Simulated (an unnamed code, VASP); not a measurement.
## Cross-check of InPt3C between VASP and the unnamed code

Aim: how closely do two programs agree when they are given the same cell, functional and k mesh? The cell is taken from a series of runs on this material, whose earlier steps may have relaxed, scaled, displaced or heated it; both programs get it as it stands.

Program: the unnamed code. Level of theory: plane waves, with VASP 6.6.1 beside it; PBEsol. Results are calculated unless marked as measured.

## Step 1: Starting point

The structure is cubic, space group Pm-3m (No. 221). Conventional cell: a = 4.198 Å, b = 4.198 Å, c = 4.198 Å, α = 90.00°, β = 90.00°, γ = 90.00°. Nearest to In lie 12 Pt at 2.97 Å. Nearest to Pt lie 2 C at 2.10 Å and 4 In at 2.97 Å and 8 Pt at 2.97 Å. Nearest to C lie 6 Pt at 2.10 Å. Farther neighbours are not listed.

## Step 2: VASP: zone-centre phonons, PBEsol

Second derivatives magnify differences that forces hide, and they need a tight electronic threshold.

Lines of VASP's logs that name or quote its potential files are left out.

File INCAR:

```
SYSTEM = InPt3C
PREC = Accurate
ENCUT = 600
EDIFF = 1E-08
NELM = 120
ISMEAR = 1
SIGMA = 0.2
LREAL = .FALSE.
ALGO = Normal
GGA = PS
NBANDS = 29
LASPH = .TRUE.
LORBIT = 11
LWAVE = .FALSE.
LCHARG = .FALSE.
ISIF = 2
IBRION = 8
GGA_COMPAT = .FALSE.
KPAR = 2
```

File POSCAR:

```
InPt3C
1.0
    4.1977651068      0.0000000000      0.0000000000
    0.0000000000      4.1977651068      0.0000000000
    0.0000000000      0.0000000000      4.1977651068
In Pt C
1 3 1
Direct
    0.0000000000      0.0000000000      0.0000000000
    0.5000000000      0.0000000000      0.5000000000
    0.5000000000      0.5000000000      0.0000000000
    0.0000000000      0.5000000000      0.5000000000
    0.5000000000      0.5000000000      0.5000000000
```

File KPOINTS:

```
Automatic mesh
0
Gamma
8 8 8
0 0 0
```

Potentials, in the order of the species: In_d, Pt and C (PBE family, release 64).

Command:

```bash
$ mpirun -np 2 vasp_std
```

Numbers of over 12 decimals in the logs are rounded to 6 here.

The program printed:

```text
[banner, memory and clock lines left out]
running    2 mpi-ranks, on    1 nodes
 distrk:  each k-point on    1 cores,    2 groups
 distr:  one band on    1 cores,    1 groups

 POSCAR found type information on POSCAR InPtC
 POSCAR found :  3 types and       5 ions
|                                                                             |
|               ----> ADVICE to this user running VASP <----                  |
|                                                                             |
|     You enforced a specific xc type in the INCAR file but a different       |
|     [... a line on the potential file left out ...]
|     I HOPE YOU KNOW WHAT YOU ARE DOING!                                     |
|                                                                             |

 LDA part: xc-table for (Slater+PW92), standard interpolation
 POSCAR, INCAR and KPOINTS ok, starting setup
 FFT: planning ... GRIDC
 FFT: planning ... GRID_SOFT
 FFT: planning ... GRID
 WAVECAR not read
 entering main loop
       N       E                     dE             d eps       ncg     rms          rms(c)
DAV:   1     0.465249313842E+03    0.46525E+03   -0.24189E+04  2048   0.209E+03
DAV:   2     0.163936519068E+02   -0.44886E+03   -0.42756E+03  2202   0.516E+02
DAV:   3    -0.322334185307E+02   -0.48627E+02   -0.45169E+02  2437   0.147E+02
DAV:   4    -0.344454581896E+02   -0.22120E+01   -0.21716E+01  2422   0.297E+01
DAV:   5    -0.345266698183E+02   -0.81212E-01   -0.81142E-01  2824   0.609E+00    0.284E+01
DAV:   6    -0.325707941752E+02    0.19559E+01   -0.85456E+00  2634   0.211E+01    0.129E+01
DAV:   7    -0.324029337303E+02    0.16786E+00   -0.85576E-01  2291   0.715E+00    0.805E+00
DAV:   8    -0.323707237185E+02    0.32210E-01   -0.17260E-01  2699   0.298E+00    0.775E-01
DAV:   9    -0.323608788630E+02    0.98449E-02   -0.35534E-02  2711   0.140E+00    0.305E-01
DAV:  10    -0.323607726888E+02    0.10617E-03   -0.42714E-03  2275   0.517E-01    0.111E-01
DAV:  11    -0.323607428082E+02    0.29881E-04   -0.31250E-04  2654   0.113E-01    0.249E-02
DAV:  12    -0.323607396314E+02    0.31768E-05   -0.27067E-05  2627   0.551E-02    0.881E-03
DAV:  13    -0.323607401012E+02   -0.46981E-06   -0.81837E-07  2562   0.720E-03    0.274E-03
DAV:  14    -0.323607402488E+02   -0.14756E-06   -0.17203E-07  2245   0.262E-03    0.746E-04
DAV:  15    -0.323607402262E+02    0.22590E-07   -0.60344E-09  1255   0.616E-04    0.199E-04
DAV:  16    -0.323607402231E+02    0.30695E-08   -0.24418E-09  1180   0.404E-04
   1 F= -.32360740E+02 E0= -.32359244E+02  d E =-.448866E-02
 Linear response reoptimize wavefunctions to high precision
DAV:   1    -0.323607402267E+02   -0.36280E-08   -0.73959E-10  1225   0.263E-04
DAV:   2    -0.323607402269E+02   -0.11914E-09   -0.24451E-10  1145   0.126E-04
DAV:   3    -0.323607402269E+02   -0.36380E-11   -0.10708E-10  1130   0.925E-05
 Linear response DOF=           4
 Linear response progress:
  Degree of freedom:   1/  4
       N       E                     dE             d eps       ncg     rms          rms(c)
RMM:   1    -0.234887499052E+00   -0.23489E+00   -0.26065E-02  6025   0.413E+00
RMM:   2    -0.237400681899E+00   -0.25132E-02   -0.97042E-03  6812   0.644E-01    0.729E-02
RMM:   3    -0.237254061900E+00    0.14662E-03   -0.10518E-03  7397   0.184E-01    0.392E-02
RMM:   4    -0.237078818431E+00    0.17524E-03   -0.13180E-04  7734   0.719E-02    0.272E-02
RMM:   5    -0.236996788696E+00    0.82030E-04   -0.19052E-05  7682   0.274E-02    0.714E-03
RMM:   6    -0.236983415341E+00    0.13373E-04   -0.35765E-06  7870   0.112E-02    0.246E-03
RMM:   7    -0.236990144903E+00   -0.67296E-05   -0.95111E-07  7983   0.494E-03    0.109E-03
RMM:   8    -0.236994558621E+00   -0.44137E-05   -0.24184E-07  7977   0.242E-03    0.626E-04
RMM:   9    -0.236995711316E+00   -0.11527E-05   -0.13167E-07  8070   0.124E-03    0.404E-04
RMM:  10    -0.236996642098E+00   -0.93078E-06    0.25281E-08  8411   0.633E-04    0.948E-05
RMM:  11    -0.236996160565E+00    0.48153E-06    0.44789E-08  8077   0.374E-04    0.154E-04
RMM:  12    -0.236996094949E+00    0.65616E-07    0.29133E-08  8185   0.201E-04    0.697E-05
RMM:  13    -0.236996173300E+00   -0.78351E-07    0.18114E-08  8270   0.136E-04    0.208E-05
RMM:  14    -0.236996173504E+00   -0.20335E-09    0.95183E-09  9072   0.924E-05    0.238E-06
 first order change of Fermi-energy  -0.16560E-04
 force on displaced ion       1 direction 1 :  -3.410  -0.000  -0.000
 Linear response progress:
  Degree of freedom:   2/  4
       N       E                     dE             d eps       ncg     rms          rms(c)
RMM:   1    -0.268535577783E+00   -0.26854E+00   -0.28073E-01 13566   0.255E+00
RMM:   2    -0.262794220240E+00    0.57414E-02   -0.19038E-02 13259   0.694E-01    0.134E-01
RMM:   3    -0.262997111177E+00   -0.20289E-03   -0.14705E-03 12728   0.233E-01    0.802E-02
RMM:   4    -0.263581602022E+00   -0.58449E-03   -0.54091E-04 12500   0.132E-01    0.162E-02
RMM:   5    -0.263556651300E+00    0.24951E-04   -0.44793E-05 13214   0.503E-02    0.117E-02
RMM:   6    -0.263523378351E+00    0.33273E-04   -0.13171E-05 12498   0.197E-02    0.329E-03
RMM:   7    -0.263520593829E+00    0.27845E-05   -0.10170E-06 13656   0.766E-03    0.217E-03
RMM:   8    -0.263521251789E+00   -0.65796E-06   -0.59639E-07 12625   0.337E-03    0.147E-03
RMM:   9    -0.263517454444E+00    0.37973E-05    0.29107E-09 14363   0.136E-03    0.796E-04
RMM:  10    -0.263514567523E+00    0.28869E-05   -0.82142E-08 13300   0.635E-04    0.118E-04
RMM:  11    -0.263514564027E+00    0.34953E-08    0.71242E-10 13845   0.277E-04    0.759E-05
 first order change of Fermi-energy   0.25878E-05
 force on displaced ion       2 direction 1 :   0.479   0.000   0.000
 Linear response progress:
  Degree of freedom:   3/  4
       N       E                     dE             d eps       ncg     rms          rms(c)
RMM:   1    -0.270534603778E+00   -0.27053E+00   -0.29983E-01  8089   0.255E+00
RMM:   2    -0.257273483809E+00    0.13261E-01   -0.13364E-02  7760   0.629E-01    0.132E-01
RMM:   3    -0.257408762061E+00   -0.13528E-03   -0.14096E-03  7864   0.231E-01    0.766E-02
RMM:   4    -0.257532361107E+00   -0.12360E-03   -0.28648E-04  7714   0.945E-02    0.248E-02
RMM:   5    -0.257617105486E+00   -0.84744E-04   -0.35418E-05  7909   0.343E-02    0.660E-03
RMM:   6    -0.257633225945E+00   -0.16120E-04   -0.46101E-06  7847   0.120E-02    0.421E-03
RMM:   7    -0.257657560139E+00   -0.24334E-04   -0.65092E-07  7807   0.461E-03    0.798E-04
RMM:   8    -0.257662705987E+00   -0.51458E-05   -0.10234E-07  8215   0.171E-03    0.327E-04
RMM:   9    -0.257662646351E+00    0.59635E-07   -0.58157E-08  8290   0.660E-04    0.159E-04
RMM:  10    -0.257662533954E+00    0.11240E-06   -0.57649E-09  8103   0.316E-04    0.255E-05
RMM:  11    -0.257662419680E+00    0.11427E-06    0.45142E-10  8656   0.155E-04    0.190E-05
RMM:  12    -0.257662394384E+00    0.25296E-07   -0.34629E-08  8941   0.947E-05    0.592E-06
RMM:  13    -0.257662419320E+00   -0.24937E-07   -0.39527E-08  8654   0.737E-05    0.433E-06
RMM:  14    -0.257662421299E+00   -0.19787E-08   -0.29666E-08  8225   0.652E-05    0.389E-06
 first order change of Fermi-energy   0.79518E-03
 force on displaced ion       2 direction 2 :   0.000 -12.202  -0.000
 Linear response progress:
  Degree of freedom:   4/  4
       N       E                     dE             d eps       ncg     rms          rms(c)
RMM:   1    -0.123904718819E+00   -0.12390E+00    0.89324E-02  9211   0.145E+00
RMM:   2    -0.120218079943E+00    0.36866E-02   -0.64699E-03  7570   0.412E-01    0.146E-01
RMM:   3    -0.120406820576E+00   -0.18874E-03   -0.16070E-03  7363   0.215E-01    0.708E-02
RMM:   4    -0.120844757123E+00   -0.43794E-03   -0.61980E-04  7550   0.118E-01    0.199E-02
RMM:   5    -0.120832864912E+00    0.11892E-04   -0.66014E-05  7481   0.505E-02    0.669E-03
RMM:   6    -0.120874301142E+00   -0.41436E-04   -0.12391E-05  7676   0.188E-02    0.305E-03
RMM:   7    -0.120876143395E+00   -0.18423E-05   -0.61804E-07  8007   0.767E-03    0.148E-03
RMM:   8    -0.120867314251E+00    0.88291E-05   -0.29101E-07  7816   0.319E-03    0.538E-04
RMM:   9    -0.120864530793E+00    0.27835E-05   -0.10877E-07  8206   0.143E-03    0.200E-04
RMM:  10    -0.120864329868E+00    0.20093E-06    0.33682E-08  7764   0.609E-04    0.486E-05
RMM:  11    -0.120864383437E+00   -0.53569E-07   -0.44466E-08  8665   0.221E-04    0.388E-05
RMM:  12    -0.120864534685E+00   -0.15125E-06   -0.24456E-10  8165   0.112E-04    0.144E-05
RMM:  13    -0.120864534453E+00    0.23183E-09    0.46549E-09  8824   0.619E-05    0.499E-06
 first order change of Fermi-energy  -0.75005E-05
 force on displaced ion       5 direction 1 :  -5.812  -0.000  -0.000
 Linear response finished
```

(Part 1 of 3 ends here.)

[Lines on the potential files, build, host, timing and source positions are cut from VASP's logs without a mark.]

[Logs are printed without paths, hosts, clocks, repeated set-up lines and the standing remarks that a program may print on its own settings, such as how far it seeks lower states.]

[Hosts, paths, dates, database ids (printed as entryN), source tags and the programs' standing remarks are cut or masked in the printed files.]

[VASP runs that did not converge can be left out without a line of their own.]
